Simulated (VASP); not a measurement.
# ScIr (P4mm) in VASP: further runs, part 2 of 2

VASP 6.6.1.

**3. Single point, PBEsol (all Ir atoms moved +0.375 Å, as atom 2 along Cartesian [1 0 0])**

INCAR reads:

```
SYSTEM = ScIr
PREC     = Accurate       ! precision mode
ENCUT    = 520            ! plane-wave cutoff, eV
EDIFF    = 1E-6           ! SCF threshold, eV
ISMEAR   = 0              ! smearing method
SIGMA    = 0.15           ! smearing width, eV
LREAL    = .False.        ! projectors in reciprocal space
LASPH    = .True.         ! aspherical terms in the spheres
NELM     = 80             ! most SCF steps
ALGO     = Fast           ! electronic algorithm
ISIF     = 2              ! what is computed and relaxed
LWAVE    = .False.        ! write WAVECAR
LCHARG   = .False.        ! write CHGCAR
GGA      = PS             ! functional
NBANDS   = 17             ! bands
```

KPOINTS reads:

```
regular mesh
0
Gamma
  14 14 14
  0 0 0
```

POSCAR reads:

```
ScIr
1.0
    3.2060000000      0.0000000000      0.0000000000
    0.0000000000      3.2060000000      0.0000000000
    0.0000000000      0.0000000000      3.2060000000
Sc Ir
1 1
Direct
    0.5000000000      0.5000000000      0.5000000000
    0.1169681847      0.0000000000      0.0000000000
```

Potentials or basis: VASP PAW PBE potentials, release 64 (Sc_sv, Ir).

Run with:

```sh
$ cat potpaw_PBE.64/Sc_sv/POTCAR potpaw_PBE.64/Ir/POTCAR > POTCAR
$ mpirun -np 1 vasp_std > vasp.out
```

OUTCAR:

```text
SYSTEM = ScIr
   PREC = Accurate
   ENCUT = 520
   EDIFF = 1E-6
   ISMEAR = 0
   LREAL = .False.
   LASPH = .True.
   NELM = 80
   ISIF = 2
   GGA = PS

 ion  position               nearest neighbor table
   1  0.500  0.500  0.500-   2 2.58   2 2.58   2 2.58   2 2.58   2 3.01   2 3.01   2 3.01   2 3.01

   2  0.117  0.000  0.000-   1 2.58   1 2.58   1 2.58   1 2.58   1 3.01   1 3.01   1 3.01   1 3.01

  LATTYP: Found a simple cubic cell.
 ALAT       =     3.2060000000

  Lattice vectors:

 A1 = (   3.2060000000,   0.0000000000,   0.0000000000)
 A2 = (   0.0000000000,   3.2060000000,   0.0000000000)
 A3 = (   0.0000000000,   0.0000000000,   3.2060000000)

Analysis of symmetry for initial positions (statically):
=====================================================================
 Subroutine PRICEL returns:
 Original cell was already a primitive cell.

 Routine SETGRP: Setting up the symmetry group for a
 simple cubic supercell.

 Subroutine GETGRP returns: Found  8 space group operations
 (whereof  8 operations were pure point group operations)
 out of a pool of 48 trial point group operations.

The static configuration has the point symmetry C_4v.

Analysis of symmetry for dynamics (positions and initial velocities):
=====================================================================
 Subroutine PRICEL returns:
 Original cell was already a primitive cell.

 Routine SETGRP: Setting up the symmetry group for a
 simple cubic supercell.

 Subroutine GETGRP returns: Found  8 space group operations
 (whereof  8 operations were pure point group operations)
 out of a pool of 48 trial point group operations.

The dynamic configuration has the point symmetry C_4v.

 Subroutine INISYM returns: Found  8 space group operations
 (whereof  8 operations are pure point group operations),
 and found     1 'primitive' translations

----------------------------------------------------------------------------------------
[... 113 lines left out ...]
     AMIX_MAG =   1.60;   BMIX_MAG =  1.00
  volume/ion in A,a.u.               =      16.48       111.19
  Fermi-wavevector in a.u.,A,eV,Ry     =   1.386079  2.619309 26.139716  1.921215
  Thomas-Fermi vector in A             =   2.510429
   LORBIT       =      0    0 simple, 1 ext, 2 COOP (PROOUT), +10 PAW based schemes
   GGA     = PS    functional components
   LHFCALC =     F    Hartree Fock is set to
   AEXX    =    0.0000 exact exchange contribution
   IVDW    =     0    specifies the selected vdW correction
   LEPSILON=     F    determine dielectric tensor
   LRPA    =     F    only Hartree local field effects (RPA)
 non-spin polarized calculation
 RMM-DIIS sequential band-by-band and
 Gauss-broadening in eV      SIGMA  =   0.15
  energy-cutoff  :      520.00
  volume of cell :       32.95
 maximum number of plane-waves:       912
 NGX is ok and might be reduce to    24
   NGX = 11   NGY = 11   NGZ = 11

 number of electron      20.0000007 magnetization

 Free energy of the ion-electron system (eV)
  ---------------------------------------------------
  ext. energy  EPLUGINS =         0.00000000
  ---------------------------------------------------
  free energy    TOTEN  =       -18.02984202 eV

  energy without entropy =      -18.02065962  energy(sigma->0) =      -18.02525082

 E-fermi :   7.0408     XC(G=0): -12.4366

 val. band max:        7.0376729414   @ k =   0.2143   0.5000   0.3571
 cond. band min:       7.0466581360   @ k =   0.5000   0.3571   0.0000
 fundamental gap:      0.0089851946
 Fermi energy:         7.0408012948

 k-point     1 :       0.0000    0.0000    0.0000
  band No.  band energies     occupation
      1     -41.6293      2.00000
      2     -20.3144      2.00000
      3     -20.2714      2.00000
      4     -20.2714      2.00000
      5      -0.7586      2.00000
      6       1.9385      2.00000
[... 457 lines left out ...]
      4     -20.2620      2.00000
      5       0.7518      2.00000
      6       2.4817      2.00000
[... 9 lines left out ...]
     16      13.2668      0.00000
     17      19.1003      0.00000

 [... further k-points ...]

------------------------ aborting loop because EDIFF is reached ----------------------------------------

  FORCE on cell =-STRESS in cart. coord.  units (eV):
  Direction    XX          YY          ZZ          XY          YZ          ZX
  --------------------------------------------------------------------------------------
  -------------------------------------------------------------------------------------
  Total       -0.1145546      1.5427253      1.5427253      0.0000000      0.0000000      0.0000000
  in kB       -5.5697102     75.0081814     75.0081814      0.0000000      0.0000000      0.0000000
  external PRESSURE =      48.1488842 kB  Pullay stress =       0.0000000 kB

 VOLUME and BASIS-vectors are now :
 -----------------------------------------------------------------------------
  energy-cutoff  :      520.00
  volume of cell :       32.95
      direct lattice vectors                 reciprocal lattice vectors
     3.206000000  0.000000000  0.000000000     0.311915159  0.000000000  0.000000000
     0.000000000  3.206000000  0.000000000     0.000000000  0.311915159  0.000000000
     0.000000000  0.000000000  3.206000000     0.000000000  0.000000000  0.311915159

 POSITION                                       TOTAL-FORCE (eV/Angst)
 -----------------------------------------------------------------------------------
      1.60300      1.60300      1.60300         2.269461      0.000000     -0.000000
      0.37500      0.00000      0.00000        -2.269461      0.000000      0.000000
 -----------------------------------------------------------------------------------
    total drift:                               -0.005329      0.000000     -0.000000

  FREE ENERGIE OF THE ION-ELECTRON SYSTEM (eV)
  ---------------------------------------------------
  free  energy   TOTEN  =       -18.0298420186 eV

  energy  without entropy=      -18.0206596249  energy(sigma->0) =      -18.02525082
```

stdout:

```text
POSCAR found type information on POSCAR ScIr
 POSCAR found :  2 types and       2 ions
 scaLAPACK will be used
 -----------------------------------------------------------------------------
|                                                                             |
|                                                                             |
|     You enforced a specific xc type in the INCAR file but a different       |
|     I HOPE YOU KNOW WHAT YOU ARE DOING!                                     |
|                                                                             |
 -----------------------------------------------------------------------------

 LDA part: xc-table for (Slater+PW92), standard interpolation
 POSCAR, INCAR and KPOINTS ok, starting setup
 FFT: planning ... GRIDC
 FFT: planning ... GRID_SOFT
 FFT: planning ... GRID
 WAVECAR not read
 entering main loop
```

Wall time 52 s (1 thread of Intel Xeon 6975P-C (Granite Rapids), shared host); peak memory 0.28 GiB.

What came out:

```
Free energy            : -18.0298 eV
Pressure               : 4.8 GPa
Largest force          : 2.269 eV/Å
Band gap on the k mesh : zero (bands 10 and 11 overlap by 0.45 eV)
```

Forces on the atoms (eV/Å):
```
Sc   2.269  0.000  0.000
Ir  -2.269  0.000  0.000
```

Stress tensor (GPa, compression positive):
```
-0.56  0.00  0.00
 0.00  7.50  0.00
 0.00  0.00  7.50
```

Levels at points of the mesh, in eV from the Fermi level:
| k point | band 6 | band 7 | band 8 | band 9 | band 10 | band 11 | band 12 | band 13 | band 14 | band 15 |
| --- | --- | --- | --- | --- | --- | --- | --- | --- | --- | --- |
| (0.00, 0.00, 0.00) | -5.10 | -4.58 | -2.11 | -1.53 | -1.53 | 1.46 | 2.79 | 4.15 | 4.15 | 4.92 |
| (0.50, 0.00, 0.00) | -4.22 | -2.83 | -2.14 | -2.14 | -1.66 | 0.33 | 0.97 | 1.91 | 1.91 | 4.06 |
| (0.00, 0.50, 0.00) | -4.01 | -2.99 | -2.63 | -2.41 | -1.54 | 0.39 | 1.33 | 2.43 | 2.64 | 3.96 |
| (0.50, 0.50, 0.00) | -4.83 | -3.17 | -3.14 | -0.32 | 0.25 | 0.75 | 1.47 | 3.56 | 4.55 | 4.82 |
| (0.00, 0.50, 0.50) | -4.62 | -2.73 | -2.73 | -0.24 | -0.01 | 1.01 | 1.01 | 2.45 | 3.82 | 3.82 |
| (0.50, 0.50, 0.50) | -3.54 | -3.48 | -0.97 | -0.73 | -0.73 | -0.17 | -0.12 | 4.46 | 4.60 | 4.66 |

Caveat: the cell differs from its parent crystal (all Ir atoms moved +0.375 Å, as atom 2 along Cartesian [1 0 0]); the stress differs along the axes, from -1 to 8 GPa; the PAW data sets were made with another functional, which shifts forces and pressure a little; spin-orbit coupling is left out, which moves the levels of the heavy elements.
